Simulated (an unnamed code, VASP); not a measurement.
# ZnInGaO4: VASP beside the unnamed code, part 2 of 2

One calculation is typed for both programs; each brings its own data sets. How far apart do they land? The cell is taken from a series of runs on this material, whose earlier steps may have relaxed, scaled, displaced or heated it; both programs get it as it stands.

VASP 6.6.1 and the unnamed code.

So far. Step 2 (VASP: single point, PBE, spin-orbit coupling): The run ends at a pressure of -0.19 GPa, with forces up to 0.077 eV/Å.

### Step 3. The unnamed code: single point, PBE, spin-orbit coupling

Level of this step: the unnamed code beside VASP: Kohn-Sham DFT, plane waves, PBE, spin-orbit coupling (unnamed code).

The unnamed code runs on its PAW fully relativistic soft_1 files.

The same cell, functional, mesh and smearing now go to the unnamed code, which takes its cutoff from its data sets.

input.yaml

```yaml
crystal:
  lattice:
    - [1.6803268679, 0.9701371695, 8.713405462]
    - [-1.6803268679, 0.9701371695, 8.713405462]
    - [0.0, -1.940274339, 8.713405462]
  atoms:
    - { symbol: Zn, position: [0.218382, 0.218382, 0.218382] }
    - { symbol: In, position: [0.002768, 0.002768, 0.002768] }
    - { symbol: Ga, position: [0.787034, 0.787034, 0.787034] }
    - { symbol: O, position: [0.295143, 0.295143, 0.295143] }
    - { symbol: O, position: [0.711358, 0.711358, 0.711358] }
    - { symbol: O, position: [0.121717, 0.121717, 0.121717] }
    - { symbol: O, position: [0.863599, 0.863599, 0.863599] }
kpoints:
  mp_grid: { grid: [8, 8, 8] }
  band_path:
    path:
      - [0.0, 0.0, 0.0]
      - [0.5, 0.5, 0.5]
      - [0.82506916, 0.17493084, 0.5]
      - [0.5, -0.17493084, 0.17493084]
      - [0.5, 0.0, 0.0]
      - [0.33746542, -0.33746542, 0.0]
      - [0.66253458, 0.0, 0.33746542]
      - [0.5, 0.0, 0.5]
    npoints: 1
hamiltonian:
  xc: pbe
  pseudopotentials: { kind: paw_fr, paw: { folder: soft_1 } }
scf:
  occupations: { method: fermi_dirac, width: 0.02 }
  n_extra_bands: 12
magnetization:
  noncollinear: true
  spin_orbit: true
output:
  eigenvalues: true
  forces: true
  stress: true
  write_density: true
  write_potential: true
  elf: true
  volumetric_format: npy
```

Run with:

```bash
> dft run input.yaml --threads 2 --pin off --max-ram 73728MiB --backend cuda --events-out ev --progress --plain --runs-dir out --devices 1 --max-vram 13GiB
```

Numbers of over 12 decimals in the logs are rounded to 6 here.

What it wrote:

```text
basis.fft_grid_basis auto: the FFT boxes are laid along the combinations [[1, -1, 0], [0, 1, 0], [0, -1, 1]] of the cell's own vectors, 3.361, 8.927 and 3.361 Å long. The dense box has 24×60×24 points. Along the cell's own vectors, as sized, it would have 60×60×60, 6.25 times as many. Of the 6 symmetry operations that the crystal satisfies within crystal.symmetry.tolerance (time reversal apart; of a slab, those that  [...]
scf.n_extra_bands = 12 over 62 filled bands (N_el = 62.0): the run solves 74 bands
GPUs: using 1 of 1 available (devices: 1).
Engine: dft, x86_64-unknown-linux-gnu
Pseudopotentials: kind: paw_fr
Pseudopotential: Zn, paw, valence charge 12, recommended cutoff 420 eV (normal), soft_1/Zn.paw
Pseudopotential: In, paw, valence charge 13, recommended cutoff 420 eV (normal), soft_1/In.paw
Pseudopotential: Ga, paw, valence charge 13, recommended cutoff 420 eV (normal), soft_1/Ga.paw
Pseudopotential: O, paw, valence charge 6, recommended cutoff 420 eV (normal), soft_1/O.paw
Functional definition: PBE
  parameter kappa = 0.804
  parameter beta = 0.066725
  exchange = pbe_x(kappa = kappa, mu = beta*pi^2/3)
  correlation = pbe_c(beta = beta)
non-collinear run that drives no moment, with spin-orbit: no starting moment large enough to seed its density (crystal.atoms[].spin), no starting occupations that ask for one, no magnetisation constraint and no magnetic field, so the semilocal B_xc is pinned to zero
device memory: the entry about to start is reckoned to put 4.0 GiB on a device that reports 50.7 GiB free (of which the cap on the GPU budget leaves the run 13.0 GiB)
GPU FFT provider: cuFFT
GPU libraries: cuBLAS 13.8.2, cuFFT 12.4.0, cuSOLVER 12.3.4
Crystal: 7 atoms, lattice volume = 85.225 Å³
Basis set: ecut = 420 eV, 1667 PW (Γ), FFT grids on a1−a2, a2, −a2+a3, exchange–correlation on 48×120×48 points (8 copies of the dense FFT grid, shifted against one another)
Bands: 74, of which v1, the nominal top of the filled ones, is band 62 counted from 1 (61 counted from 0)
Symmetry: 6 space group operations + 6 with time reversal
Magnetic group: BNS 160.66 (UNI 1296), of the structure as read, at distance tolerance 4.4e-5 Å
k-points: 65 of 512 (time reversal used)
Projection manifold: j_resolved (fully-relativistic pseudo-atomic orbitals)
Non-local potential: Zn, projectors of the file, resolved by j, l = 0: 2, l = 1: 4, l = 2: 6, l = 3: 2
Non-local potential: In, projectors of the file, resolved by j, l = 0: 2, l = 1: 4, l = 2: 4, l = 3: 2
Non-local potential: Ga, projectors of the file, resolved by j, l = 0: 2, l = 1: 4, l = 2: 6, l = 3: 2
Non-local potential: O, projectors of the file, resolved by j, l = 0: 2, l = 1: 4, l = 2: 2
PAW form: soft (Blöchl's): semilocal exchange-correlation on the pseudo side does not see the compensation charge
PAW one-centre angular grid: Zn, 590 points (default); XC on 64 Gauss nodes
PAW one-centre angular grid: In, 590 points (default); XC on 64 Gauss nodes
PAW one-centre angular grid: Ga, 590 points (default); XC on 64 Gauss nodes
PAW one-centre angular grid: O, 110 points (default); XC on 64 Gauss nodes
Initial density: superposition of atomic densities (chi_scale 0.1, normalization cell, long waves kept (reshape's long-wave potential 0.53 eV rms))
Initial wavefunctions: pseudopotential atomic-orbital guess
GPU buffer pool allocated for 34560 grid points (all kernels)
GPU transforms: local potential and band sums: pruned to the plane-wave sphere, on 24×60×24
Functional: x = pbe(κ = 0.804, μ = 0.219515), c = pbe(β = 0.066725)
SCF iter   1: F=—  HF=-14974.729416 eV  |F-HF|=—  |Δ(HF+E_count)|=         —  Δρ=9.67e-2  dr2=4.83e0  dr2_m=0.00e0 (ungated)  ethr=3.10e-3  |M|=0.00e0 ∫|m|=0.00e0 μB  |m|>n=0.0e0 m-floor=0.0e0 τ_xc=0.0e0  β_m=0.30  ⟨swp⟩=7.0  Hψ=24208  notcnv=0  defer=14
preconditioner: auto → Resta (q_TF=auto, 2.587 Å⁻¹)  ε∞=5.0  [insulator: Δε(μ)=1.508 eV  Ē_g=15.852 eV  σ=0.020 eV  W_gap=1.00  n_scr=30 (ndim 8)  ℏωp=31.7 eV  f_vac=0.002  D(μ)=0.00/eV (n_scr^D=0)  ε∞_Penn≈5.0]
spin=Noncollinear: Resta preconditioning applied to the charge; magnetization (m_x, m_y, m_z) channels mix plain (no charge-response kernel on spin).
SCF iter   2: F=—  HF=-14973.811546 eV  |F-HF|=—  |Δ(HF+E_count)|=   9.18e-1  Δρ=5.96e-2  dr2=2.01e0  dr2_m=0.00e0 (ungated)  ethr=3.10e-3  |M|=0.00e0 ∫|m|=0.00e0 μB  |m|>n=0.0e0 m-floor=0.0e0 τ_xc=0.0e0  β_m=0.52  ⟨swp⟩=2.0  Hψ=8242  notcnv=0  defer=338
SCF iter   3: F=—  HF=-14973.250681 eV  |F-HF|=—  |Δ(HF+E_count)|=   5.61e-1  Δρ=1.63e-2  dr2=1.99e-1  dr2_m=0.00e0 (ungated)  ethr=3.10e-3  |M|=0.00e0 ∫|m|=0.00e0 μB  |m|>n=0.0e0 m-floor=0.0e0 τ_xc=0.0e0  β_m=0.55  ⟨swp⟩=2.6  Hψ=8811  notcnv=0  defer=362
SCF iter   4: F=—  HF=-14973.219696 eV  |F-HF|=—  |Δ(HF+E_count)|=   3.10e-2  Δρ=6.68e-3  dr2=2.88e-2  dr2_m=0.00e0 (ungated)  ethr=3.21e-4  |M|=0.00e0 ∫|m|=0.00e0 μB  |m|>n=0.0e0 m-floor=0.0e0 τ_xc=0.0e0  β_m=0.78  ⟨swp⟩=2.6  Hψ=8112  notcnv=0  defer=356
SCF iter   5: F=—  HF=-14973.234828 eV  |F-HF|=—  |Δ(HF+E_count)|=   1.51e-2  Δρ=3.76e-3  dr2=7.89e-3  dr2_m=0.00e0 (ungated)  ethr=4.64e-5  |M|=0.00e0 ∫|m|=0.00e0 μB  |m|>n=0.0e0 m-floor=0.0e0 τ_xc=0.0e0  β_m=0.72  ⟨swp⟩=2.4  Hψ=8545  notcnv=0  defer=356
SCF iter   6: F=—  HF=-14973.234841 eV  |F-HF|=—  |Δ(HF+E_count)|=   1.31e-5  Δρ=1.02e-3  dr2=8.08e-4  dr2_m=0.00e0 (ungated)  ethr=1.27e-5  |M|=0.00e0 ∫|m|=0.00e0 μB  |m|>n=0.0e0 m-floor=0.0e0 τ_xc=0.0e0  β_m=0.72  ⟨swp⟩=2.0  Hψ=8572  notcnv=0  defer=356
SCF iter   7: F=—  HF=-14973.235394 eV  |F-HF|=—  |Δ(HF+E_count)|=   5.53e-4  Δρ=5.95e-4  dr2=2.53e-4  dr2_m=0.00e0 (ungated)  ethr=1.30e-6  |M|=0.00e0 ∫|m|=0.00e0 μB  |m|>n=0.0e0 m-floor=0.0e0 τ_xc=0.0e0  β_m=0.85  ⟨swp⟩=2.0  Hψ=8440  notcnv=0  defer=356
SCF iter   8: F=—  HF=-14973.235189 eV  |F-HF|=—  |Δ(HF+E_count)|=   2.05e-4  Δρ=3.66e-4  dr2=9.08e-5  dr2_m=0.00e0 (ungated)  ethr=4.08e-7  |M|=0.00e0 ∫|m|=0.00e0 μB  |m|>n=0.0e0 m-floor=0.0e0 τ_xc=0.0e0  β_m=0.76  ⟨swp⟩=2.0  Hψ=8654  notcnv=0  defer=356
SCF iter   9: F=—  HF=-14973.235475 eV  |F-HF|=—  |Δ(HF+E_count)|=   2.86e-4  Δρ=8.08e-5  dr2=3.57e-6  dr2_m=0.00e0 (ungated)  ethr=1.46e-7  |M|=0.00e0 ∫|m|=0.00e0 μB  |m|>n=0.0e0 m-floor=0.0e0 τ_xc=0.0e0  β_m=0.82  ⟨swp⟩=2.0  Hψ=8532  notcnv=0  defer=356
SCF iter  10: F=—  HF=-14973.235479 eV  |F-HF|=—  |Δ(HF+E_count)|=   4.16e-6  Δρ=4.96e-5  dr2=1.63e-6  dr2_m=0.00e0 (ungated)  ethr=5.75e-9  |M|=0.00e0 ∫|m|=0.00e0 μB  |m|>n=0.0e0 m-floor=0.0e0 τ_xc=0.0e0  β_m=0.73  ⟨swp⟩=2.0  Hψ=8446  notcnv=0  defer=356
SCF iter  11: F=—  HF=-14973.235479 eV  |F-HF|=—  |Δ(HF+E_count)|=   2.47e-7  Δρ=2.23e-5  dr2=2.62e-7  dr2_m=0.00e0 (ungated)  ethr=2.63e-9  |M|=0.00e0 ∫|m|=0.00e0 μB  |m|>n=0.0e0 m-floor=0.0e0 τ_xc=0.0e0  β_m=0.72  ⟨swp⟩=2.0  Hψ=8336  notcnv=0  defer=356
SCF iter  12: F=-14973.235480 eV  HF=-14973.235480 eV  |F-HF|=5.98e-9  |Δ(HF+E_count)|=   1.62e-7  Δρ=9.56e-6  dr2=3.88e-8  dr2_m=0.00e0 (ungated)  ethr=1.61e-10  |M|=0.00e0 ∫|m|=0.00e0 μB  |m|>n=0.0e0 m-floor=0.0e0 τ_xc=0.0e0  ⟨swp⟩=16.4  Hψ=42608  notcnv=0
SCF 1 converged in 12 iterations: F = -14973.235480 eV  dr2 = 3.88e-8
  greatest PAW one-centre occupation: 0.997 electrons in one spin orbital (limit 2), on the Ga atom at site 2 (counted from 0), in its partial waves of l = 2
device memory: the entry about to start is reckoned to put 2.6 GiB on a device that reports 50.6 GiB free (of which the cap on the GPU budget leaves the run 13.0 GiB)
NSCF: frozen V_eff on 8 k-points
SCF converged after 12 iterations
Magnetization: |M| = 0.0000 μB,  M = (+0.0000, +0.0000, +0.0000) μB
Absolute magnetization: 0.0000 μB (∫|m|)
  site 0: m = (+0.0000, +0.0000, +0.0000) μB, |m| = 0.0000 μB  (R = 0.83 Å)
  site 1: m = (+0.0000, +0.0000, +0.0000) μB, |m| = 0.0000 μB  (R = 0.91 Å)
  site 2: m = (+0.0000, +0.0000, +0.0000) μB, |m| = 0.0000 μB  (R = 0.80 Å)
  site 3: m = (+0.0000, +0.0000, +0.0000) μB, |m| = 0.0000 μB  (R = 0.83 Å)
  site 4: m = (+0.0000, +0.0000, +0.0000) μB, |m| = 0.0000 μB  (R = 0.82 Å)
  site 5: m = (+0.0000, +0.0000, +0.0000) μB, |m| = 0.0000 μB  (R = 0.80 Å)
  site 6: m = (+0.0000, +0.0000, +0.0000) μB, |m| = 0.0000 μB  (R = 0.83 Å)
Free energy (F): -14973.235480 eV
Harris-Foulkes:  -14973.235480 eV  (|F-HF|=5.98e-9)
Internal energy: -14973.235480 eV  (E = F + TS)
E sigma→0 (E₀):  -14973.235480 eV
Fermi energy:    8.385345 eV
--- Per-component energies (eV) ---
  E_band       = -10.556211
  E_kinetic    = 1150.440899
  E_local      = -5560.311537  (includes V_loc(G=0)·N_el)
  E_nonlocal   = 1278.660277
  E_hartree    = 2490.771665
  E_xc         = -565.880258
  E_vxc        = -555.900365  (∫ρ·V_xc dr)
  E_paw        = -8769.031430  (= ΣΔE_a)
  E_vpaw       = -1304.984488  (= ΣTr[D̂ρ^β])
  E_aug_tail   = 0.002676  (compensation charges beyond the density's cutoff)
  E_ewald      = -4997.887771
  E_smearing   = -0.000000  (= −TS)
  E_closure    = -0.000000  (closes the sum)
  Σ components = -14973.235480   (vs F -14973.235480, Δ=0.00e0)
--- Forces (eV/Å), atoms counted from 1 ---
  atom   1  Zn     0.00000000     0.00000000     0.03507736
  atom   2  In    -0.00000000    -0.00000000     0.04551037
  atom   3  Ga     0.00000000     0.00000000     0.02656083
  atom   4  O      0.00000000     0.00000000     0.02021451
  atom   5  O     -0.00000000    -0.00000000    -0.04881547
  atom   6  O     -0.00000000    -0.00000000    -0.07290665
  atom   7  O      0.00000000     0.00000000    -0.00562845
  max |Σ_I F_I| component: 1.25e-5 eV/Å
--- Stress (GPa, compression-positive) ---
       -0.588992       0.000000       0.000000
        0.000000      -0.588992      -0.000000
        0.000000      -0.000000      -0.657866
  P = ⅓ Tr σ = -0.6119 GPa (-6.119 kbar)
--- Band table (eV; the first three rows and the last of 65) ---
  k-point 0: bands = [... 58 lower, 7.8011, 7.8011, 7.8403, 7.8403, 8.8870, 8.8870, 12.0180, 12.0180, ... 8 higher]
  k-point 1: bands = [... 58 lower, 7.5312, 7.5352, 7.6960, 7.7087, 9.8856, 9.8880, 12.2561, 12.2565, ... 8 higher]
  k-point 2: bands = [... 58 lower, 7.3719, 7.3743, 7.4336, 7.4520, 11.4547, 11.4583, 12.7571, 12.7607, ... 8 higher]
  k-point 64: bands = [... 58 lower, 7.7990, 7.7990, 7.8384, 7.8384, 10.2704, 10.2704, 10.6332, 10.6332, ... 8 higher]
```

It took 23 s on 1 × NVIDIA H100 80GB HBM3 (shared by up to 6 runs) with 2 threads of AMD EPYC 7R13 (Zen 3), shared host; peak memory 1.3 GiB.

### Step 4. Side by side

Known differences besides the potentials themselves: spin-orbit coupling enters by fully relativistic files in the unnamed code and inside the spheres in VASP; the cutoff is 420 eV in the unnamed code and 600 eV in VASP. Total energies have different zeros and are not compared.

Compared:

| quantity | unnamed code | VASP | difference |
| --- | --- | --- | --- |
| pressure (GPa) | -0.61 | -0.19 | -0.42 |
| gap on the k mesh (eV) | 1.047 | 1.027 | +0.019 |

Forces (eV/Å; atoms numbered as in POSCAR):

| atom | unnamed code x, y, z | VASP x, y, z |
| --- | --- | --- |
| Zn1 | 0.000, 0.000, 0.035 | 0.000, 0.000, 0.040 |
| In2 | 0.000, 0.000, 0.046 | 0.000, 0.000, 0.046 |
| Ga3 | 0.000, 0.000, 0.027 | 0.000, 0.000, 0.019 |
| O4 | 0.000, 0.000, 0.020 | 0.000, 0.000, 0.029 |
| O5 | 0.000, 0.000, -0.049 | 0.000, 0.000, -0.051 |
| O6 | 0.000, 0.000, -0.073 | 0.000, 0.000, -0.077 |
| O7 | 0.000, 0.000, -0.006 | 0.000, 0.000, -0.007 |

The forces differ by 3.0 meV/Å r.m.s., which is 11.9 % of the r.m.s. force of 0.025 eV/Å (both taken over all components). A gap on the mesh is an upper bound, since the band edges may lie between its points.

### Step 5. Summary of results

```
difference in gap on the k mesh (single point, PBE, spin-orbit coupling) : 0.019 eV
```

**Reading.** The difference in gap on the k mesh is 0.019 eV (single point, PBE, spin-orbit coupling), within the 0.08 eV picked in this series as the mark of a large difference. How closely two codes agree says nothing of how well the functional describes the real material.

[Lines on the potential files, build, host, timing and source positions are cut from VASP's logs without a mark.]

[Logs are printed without paths, hosts, clocks, repeated set-up lines and the standing remarks that a program may print on its own settings, such as how far it seeks lower states.]

[Hosts, paths, dates, database ids (printed as entryN), source tags and the programs' standing remarks are cut or masked in the printed files.]

[VASP runs that did not converge can be left out without a line of their own.]
